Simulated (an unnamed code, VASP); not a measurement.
# Cross-check of SnPHO3 between VASP and the unnamed code

Aim: how closely do two programs agree when they are given the same cell, functional and k mesh? The cell is taken from a series of runs on this material, whose earlier steps may have relaxed, scaled, displaced or heated it; both programs get it as it stands.

Program: the unnamed code. Level of theory: plane waves, with VASP 6.6.1 beside it; HSE06. Results are calculated unless marked as measured.

### 1. The structure

Symmetry: Cc, No. 9, monoclinic system. The conventional cell has a = 6.970 Å, b = 12.162 Å, c = 4.612 Å, α = 90.00°, β = 120.93°, γ = 90.00°. Nearest to Sn lie 3 O at 2.18 to 2.25 Å. Nearest to H lie 1 P at 1.41 Å. P has 1 H at 1.41 Å and 3 O at 1.54 to 1.55 Å nearest. O has 1 P at 1.54 Å and 1 Sn at 2.25 Å nearest. Nearest to O lie 1 P at 1.54 Å and 1 Sn at 2.18 Å. O has 1 P at 1.55 Å and 1 Sn at 2.19 Å nearest. Farther neighbours and most contacts between anions are not listed.

Structure file:

```
Sn H P O
1.0
     3.48478   -6.08080    0.00000
     3.48478    6.08080    0.00000
    -2.37036    0.00000    3.95587
Sn H P O
2 2 2 6
Direct
  0.04061 0.76723 0.95302
  0.76723 0.04061 0.45302
  0.40572 0.29907 0.88992
  0.29907 0.40572 0.38992
  0.63576 0.36530 0.10675
  0.36530 0.63576 0.60675
  0.76246 0.61124 0.41960
  0.61124 0.76246 0.91960
  0.56230 0.14021 0.17392
  0.14021 0.56230 0.67392
  0.79275 0.39809 0.91366
  0.39809 0.79275 0.41366
```

### 2. VASP: single point, HSE06

With cell and atoms fixed, the geometry can't cause a difference; cores, projectors, grids and the points listed under the comparison can.

Lines of VASP's logs that name or quote its potential files are left out.

The run reads the wave functions of an earlier VASP run, which isn't shown here.

The input, INCAR:

```
SYSTEM = SnPHO3
PREC = Accurate
ENCUT = 520
EDIFF = 1E-06
NELM = 100
ISMEAR = 0
SIGMA = 0.01
LREAL = .FALSE.
ALGO = Normal
LHFCALC = .TRUE.
AEXX = 0.25
GGA = PE
HFSCREEN = 0.208
LASPH = .TRUE.
NBANDS = 50
PRECFOCK = Fast
LORBIT = 11
LWAVE = .FALSE.
LCHARG = .FALSE.
KPAR = 2
NCORE = 4
ISIF = 2
```

The input, POSCAR:

```
SnPHO3
1.0
    3.4847822500     -6.0807990000      0.0000000000
    3.4847822500      6.0807990000      0.0000000000
   -2.3703551712      0.0000000000      3.9558728981
Sn H P O
2 2 2 6
Direct
    0.0406051991      0.7672293797      0.9530248227
    0.7672293797      0.0406051991      0.4530248227
    0.4057167766      0.2990692978      0.8899163407
    0.2990692978      0.4057167766      0.3899163407
    0.6357572339      0.3653011739      0.1067475633
    0.3653011739      0.6357572339      0.6067475633
    0.7624552646      0.6112370626      0.4196043117
    0.6112370626      0.7624552646      0.9196043117
    0.5622960998      0.1402147805      0.1739164318
    0.1402147805      0.5622960998      0.6739164318
    0.7927502418      0.3980874896      0.9136605298
    0.3980874896      0.7927502418      0.4136605298
```

The input, KPOINTS:

```
Automatic mesh
0
Gamma
2 2 4
0 0 0
```

Potentials, in the order of the species: Sn_d, H, P and O (PBE family, release 64).

Started as:

```bash
$ mpirun -np 8 vasp_std
```

Numbers of over 12 decimals in the logs are rounded to 6 here.

What it wrote:

```text
[banner, memory and clock lines left out]
running    8 mpi-ranks, on    1 nodes
 distrk:  each k-point on    4 cores,    2 groups
 distr:  one band on    4 cores,    1 groups

 POSCAR found type information on POSCAR SnH P O
 POSCAR found :  4 types and      12 ions
 LDA part: xc-table for (Slater+PW92), standard interpolation
 found WAVECAR, reading the header
 POSCAR, INCAR and KPOINTS ok, starting setup
 FFT: planning ... GRIDC
 FFT: planning ... GRID_SOFT
 FFT: planning ... GRID
 reading WAVECAR
 the WAVECAR file was read successfully
 initial charge from wavefunction
 entering main loop
       N       E                     dE             d eps       ncg     rms          rms(c)
DAV:   1    -0.907066992948E+02   -0.90707E+02   -0.15734E+00  1142   0.880E+00    0.198E+00
DAV:   2    -0.907397408768E+02   -0.33042E-01   -0.25021E-01  1080   0.234E+00    0.250E+00
DAV:   3    -0.907325966987E+02    0.71442E-02   -0.20689E-02  1416   0.102E+00    0.161E+00
DAV:   4    -0.907314656508E+02    0.11310E-02   -0.54032E-03  1256   0.404E-01    0.888E-01
DAV:   5    -0.907308996700E+02    0.56598E-03   -0.62952E-04  1112   0.159E-01    0.488E-01
DAV:   6    -0.907307128381E+02    0.18683E-03   -0.21822E-04  1176   0.898E-02    0.272E-01
DAV:   7    -0.907306609063E+02    0.51932E-04   -0.35887E-05  1408   0.521E-02    0.158E-01
DAV:   8    -0.907306435004E+02    0.17406E-04   -0.13999E-05  1272   0.347E-02    0.907E-02
DAV:   9    -0.907306397214E+02    0.37791E-05   -0.76191E-06  1216   0.198E-02    0.508E-02
DAV:  10    -0.907306390237E+02    0.69774E-06   -0.13550E-06   800   0.932E-03
   1 F= -.90730639E+02 E0= -.90730639E+02  d E =-.312890E-15
```

Hardware: 8 MPI ranks of Intel Xeon 6975P-C (Granite Rapids), shared host.

Parts of OUTCAR (step 2):

```text
ion  position               nearest neighbor table
   1  0.041  0.767  0.953-  10 2.18  11 2.19   7 2.25  12 2.73   5 3.23
   2  0.767  0.041  0.453-   9 2.18  12 2.19   8 2.25  11 2.73   6 3.23
   3  0.406  0.299  0.890-   5 1.41
   4  0.299  0.406  0.390-   6 1.41
   5  0.636  0.365  0.107-   3 1.41   9 1.54   7 1.54  11 1.55   1 3.23
   6  0.365  0.636  0.607-   4 1.41  10 1.54   8 1.54  12 1.55   2 3.23
   7  0.762  0.611  0.420-   5 1.54   1 2.25
   8  0.611  0.762  0.920-   6 1.54   2 2.25
   9  0.562  0.140  0.174-   5 1.54   2 2.18
  10  0.140  0.562  0.674-   6 1.54   1 2.18
  11  0.793  0.398  0.914-   5 1.55   1 2.19   2 2.73
  12  0.398  0.793  0.414-   6 1.55   2 2.19   1 2.73

  LATTYP: Found a base centered monoclinic cell.
 ALAT       =     6.9695645000
 B/A-ratio  =     1.7449580960
 C/A-ratio  =     0.6616871829
 COS(beta)  =    -0.5139904634

 Subroutine GETGRP returns: Found  2 space group operations
 (whereof  1 operations were pure point group operations)

The static configuration has the point symmetry C_1 .
 The point group associated with its full space group is C_1h.

 Found      9 irreducible k-points:

   k-points           NKPTS =      9   k-points in BZ     NKDIM =     16   number of bands    NBANDS=     50

   dimension x,y,z NGX =    54 NGY =   54 NGZ =   36
   dimension x,y,z NGXF=   108 NGYF=  108 NGZF=   72

   ENCUT  =  520.0 eV  38.22 Ry    6.18 a.u.  13.03 13.03  8.57*2*pi/ulx,y,z

   NELECT =      76.0000    total number of electrons

 k-points in reciprocal lattice and weights: Automatic mesh
   0.00000000  0.00000000  0.00000000       0.062
   0.50000000  0.00000000  0.00000000       0.125
   0.50000000  0.50000000  0.00000000       0.062
   0.00000000  0.00000000  0.25000000       0.125
   0.50000000  0.00000000  0.25000000       0.250
   0.50000000  0.50000000  0.25000000       0.125
   0.00000000  0.00000000  0.50000000       0.062
   0.50000000  0.00000000  0.50000000       0.125
   0.50000000  0.50000000  0.50000000       0.062

  exchange ACFDT corr.  =         0.00000000  see jH, gK, PRB 81, 115126

 average (electrostatic) potential at core
       1 -96.6535       2 -96.6535       3 -29.3760       4 -29.3760       5 -83.0222
       6 -83.0222       7 -65.3558       8 -65.3558       9 -65.5339      10 -65.5339
      11 -65.5981      12 -65.5981

 E-fermi :   2.5926

 k-point     1 :       0.0000    0.0000    0.0000
  band No.  band energies     occupation
    ...
     34      -0.2545      2.00000
     35       0.0963      2.00000
     36       0.1147      2.00000
     37       1.3908      2.00000
     38       2.5399      2.00000
     39       7.1897      0.00000
     40       8.5149      0.00000
     41       8.6520      0.00000
     42       8.9005      0.00000
     43       9.1174      0.00000
    ...

 k-point     2 :       0.5000    0.0000    0.0000
  band No.  band energies     occupation
    ...
     34      -0.1443      2.00000
     35       0.0050      2.00000
     36       0.1447      2.00000
     37       1.3637      2.00000
     38       2.2029      2.00000
     39       7.8632      0.00000
     40       8.1235      0.00000
     41       8.4973      0.00000
     42       9.1527      0.00000
     43       9.4096      0.00000
    ...

 k-point     3 :       0.5000    0.5000    0.0000
  band No.  band energies     occupation
    ...
     34       0.0238      2.00000
     35       0.0821      2.00000
     36       0.1268      2.00000
     37       1.6303      2.00000
     38       1.6548      2.00000
     39       7.5161      0.00000
     40       8.0068      0.00000
     41       8.6394      0.00000
     42       8.8071      0.00000
     43       9.8469      0.00000
    ...

  Total       -1.4407098     -2.5139689     -1.7600943      0.0000000      0.0000000     -0.8611875
  in kB      -13.7682416    -24.0249150    -16.8204608      0.0000000      0.0000000     -8.2299971
  external PRESSURE =     -18.2045391 kB  Pullay stress =       0.0000000 kB

  energy-cutoff  :      520.00
  volume of cell :      167.65
      direct lattice vectors                 reciprocal lattice vectors
     3.484782250 -6.080799000  0.000000000     0.143480988 -0.082226036  0.085973668
     3.484782250  6.080799000  0.000000000     0.143480988  0.082226036  0.085973668
    -2.370355171  0.000000000  3.955872898     0.000000000  0.000000000  0.252788708

 POSITION                                       TOTAL-FORCE (eV/Angst)
 -----------------------------------------------------------------------------------
      0.55612      4.41846      3.77005        -0.216480     -0.250654     -0.310685
      1.74130     -4.41846      1.79211        -0.216480      0.250654     -0.310685
      0.34661     -0.64850      3.52040         0.140486     -0.243686      0.207446
      1.53179      0.64850      1.54246         0.140486      0.243686      0.207446
      3.23544     -1.64459      0.42228         0.118255     -0.275518      0.205640
      2.05026      1.64459      2.40022         0.118255      0.275518      0.205640
      3.79241     -0.91953      1.65990        -0.351991     -0.583692     -0.584538
      2.60723      0.91953      3.63784        -0.351991      0.583692     -0.584538
      2.03585     -2.56659      0.68799         0.733470      0.281045      0.008130
      0.85068      2.56659      2.66593         0.733470     -0.281045      0.008130
      1.98411     -2.39986      3.61432        -0.423741      0.537490      0.474006
      3.16929      2.39986      1.63639        -0.423741     -0.537490      0.474006
 -----------------------------------------------------------------------------------
    total drift:                                0.000130     -0.000010      0.000069

  FREE ENERGIE OF THE ION-ELECTRON SYSTEM (eV)
  ---------------------------------------------------
  free  energy   TOTEN  =       -90.7306390237 eV

  energy  without entropy=      -90.7306390237  energy(sigma->0) =      -90.73063902

 total charge
# of ion       s       p       d       tot
------------------------------------------
    1        1.394   0.591  10.050  12.036
    2        1.394   0.591  10.050  12.036
    3        0.604   0.023   0.000   0.627
    4        0.604   0.023   0.000   0.627
    5        0.929   1.507   0.000   2.437
    6        0.929   1.507   0.000   2.437
    7        1.577   3.593   0.000   5.170
    8        1.577   3.593   0.000   5.170
    9        1.574   3.611   0.000   5.185
   10        1.574   3.611   0.000   5.185
   11        1.576   3.590   0.000   5.166
   12        1.576   3.590   0.000   5.166
--------------------------------------------------
tot         15.309  25.833  20.101  61.242

[... 3 further parts left out ...]
```

The k-mesh is coarse for exact exchange; levels may shift by about 0.1 eV on a finer one.

(Part 1 of 2 ends here.)

[Lines on the potential files, build, host, timing and source positions are cut from VASP's logs without a mark.]

[Logs are printed without paths, hosts, clocks, repeated set-up lines and the standing remarks that a program may print on its own settings, such as how far it seeks lower states.]

[Hosts, paths, dates, database ids (printed as entryN), source tags and the programs' standing remarks are cut or masked in the printed files.]

[VASP runs that did not converge can be left out without a line of their own.]
